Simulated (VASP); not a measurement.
# K2LiAlF6 (Fm-3m) in VASP: further runs

K2LiAlF6 is run at these levels: r2SCAN; tasks: single point.

All numbers are computed with VASP 6.6.1; they aren't measurements. Logs are shortened: lines on timing, memory, paths and dates and some standing lists are left out, and cuts for length are marked.

### 1 The cell of the first run

The structure is cubic, space group Fm-3m (No. 225). The conventional cell has a = 7.918 Å, b = 7.918 Å, c = 7.918 Å, α = 90.00°, β = 90.00°, γ = 90.00°. Within 3.7 Å of K (site symmetry -43m) lie 12 F at 2.80 Å and 4 Li at 3.43 Å and 4 Al at 3.43 Å. Within 2.8 Å of Li (site symmetry m-3m) lie 6 F at 2.13 Å. Al (site symmetry m-3m) has 6 F at 1.83 Å within 2.4 Å. F (site symmetry 4mm) has 1 Al at 1.83 Å and 1 Li at 2.13 Å within 2.4 Å.

### 2 Single point, r2SCAN

Input file POSCAR:

```
K2LiAlF6
1.0
    0.0000000000      3.9588394700      3.9588394700
    3.9588394700      0.0000000000      3.9588394700
    3.9588394700      3.9588394700      0.0000000000
K Li Al F
2 1 1 6
Direct
    0.2500000000      0.2500000000      0.2500000000
    0.7500000000      0.7500000000      0.7500000000
    0.5000000000      0.5000000000      0.5000000000
    0.0000000000      0.0000000000      0.0000000000
    0.7692556552      0.2307443448      0.2307443448
    0.2307443448      0.7692556552      0.2307443448
    0.2307443448      0.7692556552      0.7692556552
    0.7692556552      0.2307443448      0.7692556552
    0.2307443448      0.2307443448      0.7692556552
    0.7692556552      0.7692556552      0.2307443448
```

Input file INCAR.step1:

```
SYSTEM = K2LiAlF6
PREC = Accurate
ENCUT = 520
ISMEAR = -1
SIGMA = 0.02
LREAL = .False.
LASPH = .True.
NELM = 100
NBANDS = 44
GGA = PE
ALGO = Normal
EDIFF = 1E-4
LWAVE = .True.
LCHARG = .False.
```

Input file INCAR.step2:

```
SYSTEM = K2LiAlF6
PREC = Accurate
ENCUT = 520
EDIFF = 1E-6
ISMEAR = -1
SIGMA = 0.02
LREAL = .False.
LASPH = .True.
NELM = 100
ALGO = Normal
ISIF = 2
LWAVE = .False.
LCHARG = .True.
METAGGA = R2SCAN
LMIXTAU = .True.
LELF = .True.
LVHAR = .True.
NBANDS = 44
ISTART = 1
```

Input file KPOINTS:

```
Automatic mesh
0
Gamma
  6 6 6
  0 0 0
```

Potentials or basis: VASP PAW PBE potentials, release 64 (K_sv, Li_sv, Al, F).

Command:

```
cat potpaw_PBE.64/K_sv/POTCAR potpaw_PBE.64/Li_sv/POTCAR potpaw_PBE.64/Al/POTCAR potpaw_PBE.64/F/POTCAR > POTCAR
cp INCAR.step1 INCAR
mpirun -np 1 vasp_std > vasp.out
cp INCAR.step2 INCAR
mpirun -np 1 vasp_std > vasp.out
```

OUTCAR:

```text
SYSTEM = K2LiAlF6
   PREC = Accurate
   ENCUT = 520
   EDIFF = 1E-6
   ISMEAR = -1
   LREAL = .False.
   LASPH = .True.
   NELM = 100
   ISIF = 2
   METAGGA = R2SCAN
   ISTART = 1

 ion  position               nearest neighbor table
   1  0.250  0.250  0.250-   5 2.80   8 2.80  10 2.80   6 2.80   7 2.80  10 2.80   7 2.80   8 2.80
                             9 2.80   5 2.80   6 2.80   9 2.80   4 3.43   4 3.43   4 3.43   4 3.43
   2  0.750  0.750  0.750-   7 2.80   8 2.80  10 2.80   5 2.80   6 2.80  10 2.80   5 2.80   8 2.80
                             9 2.80   6 2.80   7 2.80   9 2.80   4 3.43   4 3.43   4 3.43   4 3.43
   3  0.500  0.500  0.500-   5 2.13   6 2.13   7 2.13   8 2.13   9 2.13  10 2.13
   4  0.000  0.000  0.000-   5 1.83   6 1.83   7 1.83   8 1.83   9 1.83  10 1.83   2 3.43   2 3.43
                             1 3.43   2 3.43   2 3.43   1 3.43   1 3.43   1 3.43
   5  0.769  0.231  0.231-   4 1.83   3 2.13   1 2.80   2 2.80   2 2.80   1 2.80
   6  0.231  0.769  0.231-   4 1.83   3 2.13   1 2.80   2 2.80   2 2.80   1 2.80
   7  0.231  0.769  0.769-   4 1.83   3 2.13   2 2.80   2 2.80   1 2.80   1 2.80
   8  0.769  0.231  0.769-   4 1.83   3 2.13   2 2.80   2 2.80   1 2.80   1 2.80
   9  0.231  0.231  0.769-   4 1.83   3 2.13   1 2.80   2 2.80   2 2.80   1 2.80
  10  0.769  0.769  0.231-   4 1.83   3 2.13   2 2.80   2 2.80   1 2.80   1 2.80

  LATTYP: Found a face centered cubic cell.
 ALAT       =     7.9176789400

  Lattice vectors:

 A1 = (   0.0000000000,   3.9588394700,   3.9588394700)
 A2 = (   3.9588394700,   0.0000000000,   3.9588394700)
 A3 = (   3.9588394700,   3.9588394700,   0.0000000000)

Analysis of symmetry for initial positions (statically):
=====================================================================
 Subroutine PRICEL returns:
 Original cell was already a primitive cell.

 Routine SETGRP: Setting up the symmetry group for a
 face centered cubic supercell.

 Subroutine GETGRP returns: Found 48 space group operations
 (whereof 48 operations were pure point group operations)
 out of a pool of 48 trial point group operations.

The static configuration has the point symmetry O_h .

Analysis of symmetry for dynamics (positions and initial velocities):
=====================================================================
 Subroutine PRICEL returns:
 Original cell was already a primitive cell.

 Routine SETGRP: Setting up the symmetry group for a
 face centered cubic supercell.

 Subroutine GETGRP returns: Found 48 space group operations
 (whereof 48 operations were pure point group operations)
 out of a pool of 48 trial point group operations.

[... 118 lines left out ...]
   NELECT =      66.0000    total number of electrons
   NUPDOWN=      -1.0000    fix difference up-down
   EMIN   =  10.00;   EMAX   =-10.00  energy-range for DOS
   EFERMI =   0.00;   METHOD = LEGACY
   ISMEAR =    -1;   SIGMA  =   0.02  broadening in eV -4-tet -1-fermi 0-gaus
   EFERMI_NEDOS =   21; number of points for ismear=-14 and -15
   IALGO  =     38    algorithm
   IMIX   =      4    mixing-type and parameters
     AMIX     =   0.40;   BMIX     =  1.00
     AMIX_MAG =   1.60;   BMIX_MAG =  1.00
  volume/ion in A,a.u.               =      12.41        83.74
  Fermi-wavevector in a.u.,A,eV,Ry     =   1.326411  2.506554 23.937645  1.759367
  Thomas-Fermi vector in A             =   2.455800
   LORBIT       =      0    0 simple, 1 ext, 2 COOP (PROOUT), +10 PAW based schemes
   METAGGA = R2SCAN    functional components
   LHFCALC =     F    Hartree Fock is set to
   AEXX    =    0.0000 exact exchange contribution
   IVDW    =     0    specifies the selected vdW correction
   LEPSILON=     F    determine dielectric tensor
   LRPA    =     F    only Hartree local field effects (RPA)
 non-spin polarized calculation
  energy-cutoff  :      520.00
  volume of cell :      124.09
 maximum number of plane-waves:      3383
 NGX is ok and might be reduce to    42
   NGX = 21   NGY = 21   NGZ = 21

 number of electron      65.9999978 magnetization

 Free energy of the ion-electron system (eV)
  ---------------------------------------------------
  ext. energy  EPLUGINS =         0.00000000
  ---------------------------------------------------
  free energy    TOTEN  =       -74.71916043 eV

  energy without entropy =      -74.71916043  energy(sigma->0) =      -74.71916043

 E-fermi :  -1.5459     XC(G=0): -10.0920

 val. band max:       -2.0325815329   @ k =   0.0000   0.0000   0.0000
 cond. band min:       6.5867734712   @ k =   0.0000   0.0000   0.0000
 fundamental gap:      8.6193550041
 Fermi energy:        -1.5459395584

 k-point     1 :       0.0000    0.0000    0.0000
  band No.  band energies     occupation
      1     -44.8169      2.00000
      2     -28.5121      2.00000
      3     -28.4410      2.00000
      4     -23.7465      2.00000
      5     -23.1069      2.00000
      6     -23.1069      2.00000
[... 741 lines left out ...]
     43      11.9521      0.00000
     44      12.1560      0.00000

------------------------ aborting loop because EDIFF is reached ----------------------------------------

  FORCE on cell =-STRESS in cart. coord.  units (eV):
  Direction    XX          YY          ZZ          XY          YZ          ZX
  --------------------------------------------------------------------------------------
  -------------------------------------------------------------------------------------
  Total       -1.7633313     -1.7633313     -1.7633313      0.0000000      0.0000000      0.0000000
  in kB      -22.7672638    -22.7672638    -22.7672638      0.0000000      0.0000000      0.0000000
  external PRESSURE =     -22.7672638 kB  Pullay stress =       0.0000000 kB

 VOLUME and BASIS-vectors are now :
 -----------------------------------------------------------------------------
  energy-cutoff  :      520.00
  volume of cell :      124.09
      direct lattice vectors                 reciprocal lattice vectors
     0.000000000  3.958839470  3.958839470    -0.126299640  0.126299640  0.126299640
     3.958839470  0.000000000  3.958839470     0.126299640 -0.126299640  0.126299640
     3.958839470  3.958839470  0.000000000     0.126299640  0.126299640 -0.126299640

 POSITION                                       TOTAL-FORCE (eV/Angst)
 -----------------------------------------------------------------------------------
      1.97942      1.97942      1.97942        -0.000000     -0.000000     -0.000000
      5.93826      5.93826      5.93826         0.000000     -0.000000      0.000000
      3.95884      3.95884      3.95884        -0.000000     -0.000000      0.000000
      0.00000      0.00000      0.00000        -0.000000     -0.000000      0.000000
      1.82696      3.95884      3.95884         0.035256     -0.000000      0.000000
      3.95884      1.82696      3.95884        -0.000000      0.035256      0.000000
      6.09072      3.95884      3.95884        -0.035256     -0.000000      0.000000
      3.95884      6.09072      3.95884        -0.000000     -0.035256      0.000000
      3.95884      3.95884      1.82696        -0.000000     -0.000000      0.035256
      3.95884      3.95884      6.09072        -0.000000     -0.000000     -0.035256
 -----------------------------------------------------------------------------------
    total drift:                                0.000000      0.000000      0.000000

  FREE ENERGIE OF THE ION-ELECTRON SYSTEM (eV)
  ---------------------------------------------------
  free  energy   TOTEN  =       -74.7191604339 eV

  energy  without entropy=      -74.7191604339  energy(sigma->0) =      -74.71916043
```

OSZICAR.step1:

```text
N       E                     dE             d eps       ncg     rms          rms(c)
DAV:   1     0.553316436943E+03    0.55332E+03   -0.35541E+04  1408   0.149E+03
DAV:   2    -0.191128899325E+02   -0.57243E+03   -0.55783E+03  1724   0.410E+02
DAV:   3    -0.525001700812E+02   -0.33387E+02   -0.33257E+02  1944   0.931E+01
DAV:   4    -0.546269610106E+02   -0.21268E+01   -0.21206E+01  2488   0.157E+01
DAV:   5    -0.546927032062E+02   -0.65742E-01   -0.65736E-01  1824   0.217E+00    0.125E+01
DAV:   6    -0.506563008184E+02    0.40364E+01   -0.15175E+01  1680   0.204E+01    0.556E+00
DAV:   7    -0.506535675446E+02    0.27333E-02   -0.72458E-01  1944   0.356E+00    0.342E+00
DAV:   8    -0.506520676787E+02    0.14999E-02   -0.18098E-01  1696   0.266E+00    0.563E-01
DAV:   9    -0.506496902644E+02    0.23774E-02   -0.56713E-02  1848   0.118E+00    0.228E-01
DAV:  10    -0.506503019200E+02   -0.61166E-03   -0.71196E-03  1948   0.423E-01    0.133E-01
DAV:  11    -0.506503227443E+02   -0.20824E-04   -0.12695E-04  1448   0.587E-02
   1 F= -.50650323E+02 E0= -.50650323E+02  d E =-.238091E-11
```

Wall time 6.1 min (1 thread of Intel Xeon Platinum 8375C at 2.90GHz (Ice Lake), shared host); peak memory 0.33 GiB.

What came out:

- Free energy: -74.7192 eV
- Largest force: 0.035 eV/Å
- Band gap on the k mesh: 8.62 eV

Forces in eV/Å, atoms in the order of the input:
```
K    0.000  0.000  0.000
K    0.000  0.000  0.000
Li   0.000  0.000  0.000
Al   0.000  0.000  0.000
F    0.035  0.000  0.000
F    0.000  0.035  0.000
F   -0.035  0.000  0.000
F    0.000 -0.035  0.000
F    0.000  0.000  0.035
F    0.000  0.000 -0.035
```

Caveat: the cutoff is under 1.25 times the usual one of these potentials, so pressure, stress and relaxed cells hold a basis-set (Pulay) error; the PAW data sets were made with another functional, which shifts forces and pressure a little.

### 3 Single point, r2SCAN

This run uses another cell than the first one, of 12.65 Å³/atom.

Input file POSCAR:

```
K2LiAlF6
1.0
    0.0000000000      3.9840556900      3.9840556900
    3.9840556900      0.0000000000      3.9840556900
    3.9840556900      3.9840556900      0.0000000000
K Li Al F
2 1 1 6
Direct
    0.2500000000      0.2500000000      0.2500000000
    0.7500000000      0.7500000000      0.7500000000
    0.5000000000      0.5000000000      0.5000000000
    0.0000000000      0.0000000000      0.0000000000
    0.7702718957      0.2297281043      0.2297281043
    0.2297281043      0.7702718957      0.2297281043
    0.2297281043      0.7702718957      0.7702718957
    0.7702718957      0.2297281043      0.7702718957
    0.2297281043      0.2297281043      0.7702718957
    0.7702718957      0.7702718957      0.2297281043
```

Input file INCAR.step1:

```
SYSTEM = K2LiAlF6
PREC     = Accurate       ! precision mode
ENCUT    = 520            ! plane-wave cutoff, eV
ISMEAR   = -1             ! smearing method
SIGMA    = 0.02           ! smearing width, eV
LREAL    = .False.        ! projectors in reciprocal space
LASPH    = .True.         ! aspherical terms in the spheres
NELM     = 80             ! most SCF steps
NBANDS   = 44             ! bands
GGA      = PE             ! functional
ALGO     = Normal         ! electronic algorithm
EDIFF    = 1E-4           ! SCF threshold, eV
LWAVE    = .True.         ! write WAVECAR
LCHARG   = .False.        ! write CHGCAR
```

Input file INCAR.step2:

```
SYSTEM = K2LiAlF6
PREC     = Accurate       ! precision mode
ENCUT    = 520            ! plane-wave cutoff, eV
EDIFF    = 1E-6           ! SCF threshold, eV
ISMEAR   = -1             ! smearing method
SIGMA    = 0.02           ! smearing width, eV
LREAL    = .False.        ! projectors in reciprocal space
LASPH    = .True.         ! aspherical terms in the spheres
NELM     = 80             ! most SCF steps
ALGO     = Normal         ! electronic algorithm
ISIF     = 2              ! what is computed and relaxed
LWAVE    = .False.        ! write WAVECAR
LCHARG   = .False.        ! write CHGCAR
METAGGA  = R2SCAN         ! meta-GGA
LMIXTAU  = .True.       
NBANDS   = 44             ! bands
ISTART   = 1
```

KPOINTS is that of step 2.

Potentials or basis: VASP PAW PBE potentials, release 64 (K_sv, Li_sv, Al, F).

Command:

```
cat potpaw_PBE.64/K_sv/POTCAR potpaw_PBE.64/Li_sv/POTCAR potpaw_PBE.64/Al/POTCAR potpaw_PBE.64/F/POTCAR > POTCAR
cp INCAR.step1 INCAR
mpirun -np 1 vasp_std > vasp.out
cp INCAR.step2 INCAR
mpirun -np 1 vasp_std > vasp.out
```

Wall time 6 min (1 thread of Intel Xeon Platinum 8375C at 2.90GHz (Ice Lake), shared host); peak memory 0.32 GiB.

It converged, with:

```yaml
Free_energy: -74.6823 eV
Largest_force: 0.025 eV/Å
Band_gap_on_the_k_mesh: 8.48 eV
```

Forces on the atoms (eV/Å):
```
K    0.000  0.000  0.000
K    0.000  0.000  0.000
Li   0.000  0.000  0.000
Al   0.000  0.000  0.000
F    0.025  0.000  0.000
F    0.000  0.025  0.000
F   -0.025  0.000  0.000
F    0.000 -0.025  0.000
F    0.000  0.000  0.025
F    0.000  0.000 -0.025
```

Levels at points of the mesh, in eV from the valence-band top:
```tsv
k point	band 30	band 31	band 32	band 33	band 34	band 35	band 36	band 37
(0.00, 0.00, 0.00)	-0.44	0.00	0.00	0.00	8.48	10.99	10.99	11.30
(0.50, 0.00, 0.00)	-0.50	-0.24	-0.24	-0.18	10.46	10.90	12.09	12.09
(0.50, 0.50, 0.00)	-0.63	-0.50	-0.50	-0.02	11.02	11.67	11.97	12.06
```

Caveat: the cutoff is under 1.25 times the usual one of these potentials, so pressure, stress and relaxed cells hold a basis-set (Pulay) error; the PAW data sets were made with another functional, which shifts forces and pressure a little. A k mesh can miss the band edges.
